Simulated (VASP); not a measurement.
# CdBr2 (R-3m) in VASP: notebook

Runs on CdBr2. Level: r2SCAN. Tasks: single point.

Everything below comes from runs of VASP 6.6.1. Logs are shortened: lines on timing, memory, paths and dates and some standing lists are left out, and cuts for length are marked.

## 1. The cell of the first run

The structure is trigonal, space group R-3m (No. 166). Conventional cell: a = 3.802 Å, b = 3.802 Å, c = 17.447 Å, α = 90.00°, β = 90.00°, γ = 120.00°. Cd (site symmetry -3m) has 6 Br at 2.71 Å within 3.6 Å. Br (site symmetry 3m) has 3 Cd at 2.71 Å and 3 Br at 3.44 Å within 3.6 Å.

## 2. Single point, r2SCAN

Input file POSCAR:

```
CdBr2
1.0
    1.9011519668      1.0976305998      5.8157691017
   -1.9011519668      1.0976305998      5.8157691017
    0.0000000000     -2.1952611996      5.8157691017
Cd Br
1 2
Direct
    0.0000000000      0.0000000000      0.0000000000
    0.2425554463      0.2425554463      0.2425554463
    0.7574445537      0.7574445537      0.7574445537
```

Input file INCAR.step1:

```
ALGO = Normal
EDIFF = 1E-4
ENCUT = 520
GGA = PE
ISMEAR = 0
LASPH = T
LCHARG = F
LREAL = F
LWAVE = T
NBANDS = 20
NELM = 100
PREC = Accurate
SIGMA = 0.02
```

Input file INCAR.step2:

```
ALGO = Normal
EDIFF = 1E-6
ENCUT = 520
ISIF = 2
ISMEAR = 0
ISTART = 1
LASPH = T
LCHARG = F
LMIXTAU = T
LREAL = F
LWAVE = F
METAGGA = R2SCAN
NBANDS = 20
NELM = 100
PREC = Accurate
SIGMA = 0.02
```

Input file KPOINTS:

```
k-points
0
Gamma
  6 6 6
```

Potentials or basis: VASP PAW PBE potentials, release 64 (Cd, Br).

Launch:

```bash
$ cat potpaw_PBE.64/Cd/POTCAR potpaw_PBE.64/Br/POTCAR > POTCAR
$ cp INCAR.step1 INCAR
$ mpirun -np 1 vasp_std > vasp.out
$ cp INCAR.step2 INCAR
$ mpirun -np 1 vasp_std > vasp.out
```

OUTCAR:

```text
EDIFF = 1E-6
   ENCUT = 520
   ISIF = 2
   ISMEAR = 0
   ISTART = 1
   LASPH = T
   LREAL = F
   METAGGA = R2SCAN
   NELM = 100
   PREC = Accurate

 ion  position               nearest neighbor table
   1  0.000  0.000  0.000-   3 2.71   2 2.71   3 2.71   3 2.71   2 2.71   2 2.71
   2  0.243  0.243  0.243-   1 2.71   1 2.71   1 2.71
   3  0.757  0.757  0.757-   1 2.71   1 2.71   1 2.71

  LATTYP: Found a trigonal (rhomboedric) cell.
 ALAT       =     6.2162964841
 COS(alpha) =     0.8129316902

  Lattice vectors:

 A1 = (   1.9011519668,   1.0976305998,   5.8157691017)
 A2 = (  -1.9011519668,   1.0976305998,   5.8157691017)
 A3 = (   0.0000000000,  -2.1952611996,   5.8157691017)

Analysis of symmetry for initial positions (statically):
=====================================================================
 Subroutine PRICEL returns:
 Original cell was already a primitive cell.

 Routine SETGRP: Setting up the symmetry group for a
 trigonal (rhombohedral) supercell.

 Subroutine GETGRP returns: Found 12 space group operations
 (whereof 12 operations were pure point group operations)
 out of a pool of 12 trial point group operations.

The static configuration has the point symmetry D_3d.

Analysis of symmetry for dynamics (positions and initial velocities):
=====================================================================
 Subroutine PRICEL returns:
 Original cell was already a primitive cell.

 Routine SETGRP: Setting up the symmetry group for a
 trigonal (rhombohedral) supercell.

 Subroutine GETGRP returns: Found 12 space group operations
 (whereof 12 operations were pure point group operations)
 out of a pool of 12 trial point group operations.

The dynamic configuration has the point symmetry D_3d.

 Subroutine INISYM returns: Found 12 space group operations
 (whereof 12 operations are pure point group operations),
 and found     1 'primitive' translations

----------------------------------------------------------------------------------------

                                     Primitive cell

[... 77 lines left out ...]
   dimension x,y,z NGX =    48 NGY =   48 NGZ =   48
   dimension x,y,z NGXF=    96 NGYF=   96 NGZF=   96
   ions per type =               1   2
   NGX,Y,Z   is equivalent  to a cutoff of  12.84, 12.84, 12.84 a.u.
   NGXF,Y,Z  is equivalent  to a cutoff of  25.67, 25.67, 25.67 a.u.
 SYSTEM =  unknown system
   PREC   = accura    normal or accurate (medium, high low for compatibility)
   ISTART =      1    job   : 0-new  1-cont  2-samecut
   ICHARG =      0    charge: 1-file 2-atom 10-const
   ISPIN  =      1    spin polarized calculation?
   LNONCOLLINEAR =      F non collinear calculations
   LSORBIT =      F    spin-orbit coupling
   LASPH  =      T    aspherical Exc in radial PAW
   ENCUT  =  520.0 eV  38.22 Ry    6.18 a.u.  11.56 11.56 11.56*2*pi/ulx,y,z
   NELM   =    100;   NELMIN=  2; NELMDL=  0     # of ELM steps
   EDIFF  = 0.1E-05   stopping-criterion for ELM
   LREAL  =      F    real-space projection
[... 7 lines left out ...]
   TEBEG  =    0.0;   TEEND  =   0.0 temperature during run
   PSTRESS=    0.0 pullay stress
   NELECT =      26.0000    total number of electrons
   NUPDOWN=      -1.0000    fix difference up-down
   EMIN   =  10.00;   EMAX   =-10.00  energy-range for DOS
   EFERMI =   0.00;   METHOD = LEGACY
   ISMEAR =     0;   SIGMA  =   0.02  broadening in eV -4-tet -1-fermi 0-gaus
   EFERMI_NEDOS =   21; number of points for ismear=-14 and -15
   IALGO  =     38    algorithm
   IMIX   =      4    mixing-type and parameters
     AMIX     =   0.40;   BMIX     =  1.00
     AMIX_MAG =   1.60;   BMIX_MAG =  1.00
  volume/ion in A,a.u.               =      24.27       163.80
  Fermi-wavevector in a.u.,A,eV,Ry     =   1.161419  2.194763 18.352808  1.348893
  Thomas-Fermi vector in A             =   2.297991
   LORBIT       =      0    0 simple, 1 ext, 2 COOP (PROOUT), +10 PAW based schemes
   METAGGA = R2SCAN    functional components
   LHFCALC =     F    Hartree Fock is set to
   AEXX    =    0.0000 exact exchange contribution
   IVDW    =     0    specifies the selected vdW correction
   LEPSILON=     F    determine dielectric tensor
   LRPA    =     F    only Hartree local field effects (RPA)
 non-spin polarized calculation
 Gauss-broadening in eV      SIGMA  =   0.02
  energy-cutoff  :      520.00
  volume of cell :       72.82
 maximum number of plane-waves:      1976
 NGX is ok and might be reduce to    48
   NGX = 23   NGY = 23   NGZ = 23

 number of electron      25.9999998 magnetization

 Free energy of the ion-electron system (eV)
  ---------------------------------------------------
  ext. energy  EPLUGINS =         0.00000000
  ---------------------------------------------------
  free energy    TOTEN  =       -49.44366185 eV

  energy without entropy =      -49.44366185  energy(sigma->0) =      -49.44366185

 E-fermi :   1.3046     XC(G=0): -10.1359

 val. band max:        1.1590316025   @ k =  -0.1667   0.1667   0.0000
 cond. band min:       4.6764023747   @ k =   0.0000   0.0000   0.0000
 fundamental gap:      3.5173707722
 Fermi energy:         1.3045606059

 k-point     1 :       0.0000    0.0000    0.0000
  band No.  band energies     occupation
      1     -14.0542      2.00000
      2     -13.0239      2.00000
      3      -6.5038      2.00000
      4      -6.5038      2.00000
      5      -6.3986      2.00000
      6      -6.1116      2.00000
[... 541 lines left out ...]
     19      12.5193      0.00000
     20      14.1121      0.00000

 [... further k-points ...]

------------------------ aborting loop because EDIFF is reached ----------------------------------------

  FORCE on cell =-STRESS in cart. coord.  units (eV):
  Direction    XX          YY          ZZ          XY          YZ          ZX
  --------------------------------------------------------------------------------------
  -------------------------------------------------------------------------------------
  Total        3.8130085      3.8130085      3.7695614      0.0000000     -0.0000000      0.0000000
  in kB       83.8970931     83.8970931     82.9411323      0.0000000     -0.0000000      0.0000000
  external PRESSURE =      83.5784395 kB  Pullay stress =       0.0000000 kB

 VOLUME and BASIS-vectors are now :
 -----------------------------------------------------------------------------
  energy-cutoff  :      520.00
  volume of cell :       72.82
      direct lattice vectors                 reciprocal lattice vectors
     1.901151967  1.097630600  5.815769102     0.262998439  0.151842220  0.057315435
    -1.901151967  1.097630600  5.815769102    -0.262998439  0.151842220  0.057315435
     0.000000000 -2.195261200  5.815769102     0.000000000 -0.303684439  0.057315435

 POSITION                                       TOTAL-FORCE (eV/Angst)
 -----------------------------------------------------------------------------------
      0.00000      0.00000      0.00000         0.000000      0.000000     -0.000000
      0.00000      0.00000      4.23194         0.000000     -0.000000     -0.050883
      0.00000      0.00000     13.21537         0.000000     -0.000000      0.050883
 -----------------------------------------------------------------------------------
    total drift:                               -0.000000      0.000000     -0.000000

  FREE ENERGIE OF THE ION-ELECTRON SYSTEM (eV)
  ---------------------------------------------------
  free  energy   TOTEN  =       -49.4436618505 eV

  energy  without entropy=      -49.4436618505  energy(sigma->0) =      -49.44366185
```

OUTCAR.step1:

```text
EDIFF = 1E-4
   ENCUT = 520
   GGA = PE
   ISMEAR = 0
[... 779 lines left out ...]
      0.00000      0.00000      0.00000         0.000000     -0.000000      0.000000
      0.00000      0.00000      4.23194         0.000000      0.000000     -0.198585
      0.00000      0.00000     13.21537         0.000000      0.000000      0.198585
 -----------------------------------------------------------------------------------
    total drift:                               -0.000000      0.000000     -0.000000

  FREE ENERGIE OF THE ION-ELECTRON SYSTEM (eV)
  ---------------------------------------------------
  free  energy   TOTEN  =        -6.1964874835 eV

  energy  without entropy=       -6.1964874835  energy(sigma->0) =       -6.19648748
```

OSZICAR.step1:

```text
N       E                     dE             d eps       ncg     rms          rms(c)
DAV:   1     0.177849005542E+03    0.17785E+03   -0.12763E+04  1288   0.118E+03
DAV:   2     0.365219810926E+01   -0.17420E+03   -0.16761E+03  1500   0.278E+02
DAV:   3    -0.653999030632E+01   -0.10192E+02   -0.10156E+02  1516   0.684E+01
DAV:   4    -0.661334202896E+01   -0.73352E-01   -0.73331E-01  1472   0.598E+00
DAV:   5    -0.661380409681E+01   -0.46207E-03   -0.46206E-03  1532   0.464E-01    0.935E+00
DAV:   6    -0.622415994506E+01    0.38964E+00   -0.69891E-01  1344   0.102E+01    0.721E+00
DAV:   7    -0.619916102581E+01    0.24999E-01   -0.32467E-01  1460   0.388E+00    0.237E+00
DAV:   8    -0.619677486928E+01    0.23862E-02   -0.53884E-02  1380   0.272E+00    0.387E-01
DAV:   9    -0.619642733947E+01    0.34753E-03   -0.48639E-03  1456   0.891E-01    0.191E-01
DAV:  10    -0.619648748353E+01   -0.60144E-04   -0.40523E-04  1416   0.194E-01
   1 F= -.61964875E+01 E0= -.61964875E+01  d E =-.197203E-16
```

Run time: 6.6 min. Hardware: 1 thread of AMD EPYC 7R13 (Zen 3), shared host; peak memory 0.34 GiB.

Results:

- Free energy: -49.4437 eV
- Pressure: 8.4 GPa
- Largest force: 0.051 eV/Å
- Band gap on the k mesh: 3.52 eV (least direct gap 3.63 eV)

Forces on the atoms (eV/Å):
```
Cd   0.000  0.000  0.000
Br   0.000  0.000 -0.051
Br   0.000  0.000  0.051
```

Stress tensor (GPa, compression positive):
```
8.39 0.00 0.00
0.00 8.39 0.00
0.00 0.00 8.29
```

Caveat: the cell stands under pressure; the PAW data sets were made with another functional, which shifts forces and pressure a little. A k mesh can miss the band edges.

## 3. Single point, r2SCAN

POSCAR is that of step 2.

Input file INCAR.step1:

```
SYSTEM = CdBr2
PREC = Accurate
ENCUT = 520
ISMEAR = 0
SIGMA = 0.02
LREAL = .FALSE.
LASPH = .TRUE.
NELM = 60
NBANDS = 20
GGA = PE
ALGO = Normal
EDIFF = 1E-4
LWAVE = .TRUE.
LCHARG = .FALSE.
```

Input file INCAR.step2:

```
SYSTEM = CdBr2
PREC = Accurate
ENCUT = 520
EDIFF = 1E-6
ISMEAR = 0
SIGMA = 0.02
LREAL = .FALSE.
LASPH = .TRUE.
NELM = 60
ALGO = Normal
ISIF = 2
LWAVE = .FALSE.
LCHARG = .FALSE.
METAGGA = R2SCAN
LMIXTAU = .TRUE.
NBANDS = 20
ISTART = 1
```

Input file KPOINTS:

```
regular mesh
0
G
  6 6 6
  0 0 0
```

Potentials or basis: VASP PAW PBE potentials, release 64 (Cd, Br).

Launch:

```bash
$ cat potpaw_PBE.64/Cd/POTCAR potpaw_PBE.64/Br/POTCAR > POTCAR
$ cp INCAR.step1 INCAR
$ mpirun -np 1 vasp_std > vasp.out
$ cp INCAR.step2 INCAR
$ mpirun -np 1 vasp_std > vasp.out
```

OUTCAR:

```text
SYSTEM = CdBr2
   PREC = Accurate
   ENCUT = 520
   EDIFF = 1E-6
   ISMEAR = 0
   LREAL = .FALSE.
   LASPH = .TRUE.
   NELM = 60
   ISIF = 2
   METAGGA = R2SCAN
   ISTART = 1

 ion  position               nearest neighbor table
   1  0.000  0.000  0.000-   3 2.71   2 2.71   3 2.71   3 2.71   2 2.71   2 2.71
   2  0.243  0.243  0.243-   1 2.71   1 2.71   1 2.71
   3  0.757  0.757  0.757-   1 2.71   1 2.71   1 2.71

  LATTYP: Found a trigonal (rhomboedric) cell.
 ALAT       =     6.2162964841
 COS(alpha) =     0.8129316902

  Lattice vectors:

 A1 = (   1.9011519668,   1.0976305998,   5.8157691017)
 A2 = (  -1.9011519668,   1.0976305998,   5.8157691017)
 A3 = (   0.0000000000,  -2.1952611996,   5.8157691017)

Analysis of symmetry for initial positions (statically):
=====================================================================
 Subroutine PRICEL returns:
 Original cell was already a primitive cell.

 Routine SETGRP: Setting up the symmetry group for a
[... 167 lines left out ...]
  free energy    TOTEN  =       -49.44366185 eV

  energy without entropy =      -49.44366185  energy(sigma->0) =      -49.44366185

 E-fermi :   1.3046     XC(G=0): -10.1359

 val. band max:        1.1590316025   @ k =  -0.1667   0.1667   0.0000
 cond. band min:       4.6764023747   @ k =   0.0000   0.0000   0.0000
 fundamental gap:      3.5173707722
 Fermi energy:         1.3045606059

 k-point     1 :       0.0000    0.0000    0.0000
  band No.  band energies     occupation
      1     -14.0542      2.00000
      2     -13.0239      2.00000
      3      -6.5038      2.00000
      4      -6.5038      2.00000
      5      -6.3986      2.00000
      6      -6.1116      2.00000
[... 541 lines left out ...]
     19      12.5193      0.00000
     20      14.1121      0.00000

 [... further k-points ...]

------------------------ aborting loop because EDIFF is reached ----------------------------------------

  FORCE on cell =-STRESS in cart. coord.  units (eV):
  Direction    XX          YY          ZZ          XY          YZ          ZX
  --------------------------------------------------------------------------------------
  -------------------------------------------------------------------------------------
  Total        3.8130085      3.8130085      3.7695614      0.0000000     -0.0000000      0.0000000
  in kB       83.8970931     83.8970931     82.9411323      0.0000000     -0.0000000      0.0000000
  external PRESSURE =      83.5784395 kB  Pullay stress =       0.0000000 kB

 VOLUME and BASIS-vectors are now :
 -----------------------------------------------------------------------------
  energy-cutoff  :      520.00
  volume of cell :       72.82
      direct lattice vectors                 reciprocal lattice vectors
     1.901151967  1.097630600  5.815769102     0.262998439  0.151842220  0.057315435
    -1.901151967  1.097630600  5.815769102    -0.262998439  0.151842220  0.057315435
     0.000000000 -2.195261200  5.815769102     0.000000000 -0.303684439  0.057315435

 POSITION                                       TOTAL-FORCE (eV/Angst)
 -----------------------------------------------------------------------------------
      0.00000      0.00000      0.00000         0.000000      0.000000     -0.000000
      0.00000      0.00000      4.23194         0.000000     -0.000000     -0.050883
      0.00000      0.00000     13.21537         0.000000     -0.000000      0.050883
 -----------------------------------------------------------------------------------
    total drift:                               -0.000000      0.000000     -0.000000

  FREE ENERGIE OF THE ION-ELECTRON SYSTEM (eV)
  ---------------------------------------------------
  free  energy   TOTEN  =       -49.4436618505 eV

  energy  without entropy=      -49.4436618505  energy(sigma->0) =      -49.44366185
```

OUTCAR.step1:

```text
SYSTEM = CdBr2
   PREC = Accurate
   ENCUT = 520
   ISMEAR = 0
   LREAL = .FALSE.
   LASPH = .TRUE.
[... 778 lines left out ...]
      0.00000      0.00000      0.00000         0.000000     -0.000000      0.000000
      0.00000      0.00000      4.23194         0.000000      0.000000     -0.198585
      0.00000      0.00000     13.21537         0.000000      0.000000      0.198585
 -----------------------------------------------------------------------------------
    total drift:                               -0.000000      0.000000     -0.000000

  FREE ENERGIE OF THE ION-ELECTRON SYSTEM (eV)
  ---------------------------------------------------
  free  energy   TOTEN  =        -6.1964874835 eV

  energy  without entropy=       -6.1964874835  energy(sigma->0) =       -6.19648748
```

Wall time 6.9 min (1 thread of AMD EPYC 7R13 (Zen 3), shared host); peak memory 0.34 GiB.

Results:

| Item | Value |
| --- | --- |
| Free energy | -49.4437 eV |
| Pressure | 8.4 GPa |
| Largest force | 0.051 eV/Å |
| Band gap on the k mesh | 3.52 eV (least direct gap 3.63 eV) |

Forces in eV/Å, atoms in the order of the input:
```
Cd   0.000  0.000  0.000
Br   0.000  0.000 -0.051
Br   0.000  0.000  0.051
```

Levels at points of the mesh, in eV from the valence-band top:
```tsv
k point	band 10	band 11	band 12	band 13	band 14	band 15	band 16	band 17
(0.00, 0.00, 0.00)	-0.66	-0.49	-0.49	-0.32	3.52	5.77	8.59	8.59
(0.50, 0.00, 0.00)	-2.36	-1.63	-1.53	-0.92	4.81	6.74	8.41	9.27
(0.50, 0.50, 0.00)	-2.15	-1.71	-0.21	-0.09	3.54	5.88	7.69	8.65
(0.50, 0.50, 0.50)	-1.02	-1.02	-0.14	-0.14	5.33	6.10	9.16	9.16
```

Caveat: the cell stands under pressure; the PAW data sets were made with another functional, which shifts forces and pressure a little.

(Continued in part 2 of 2.)
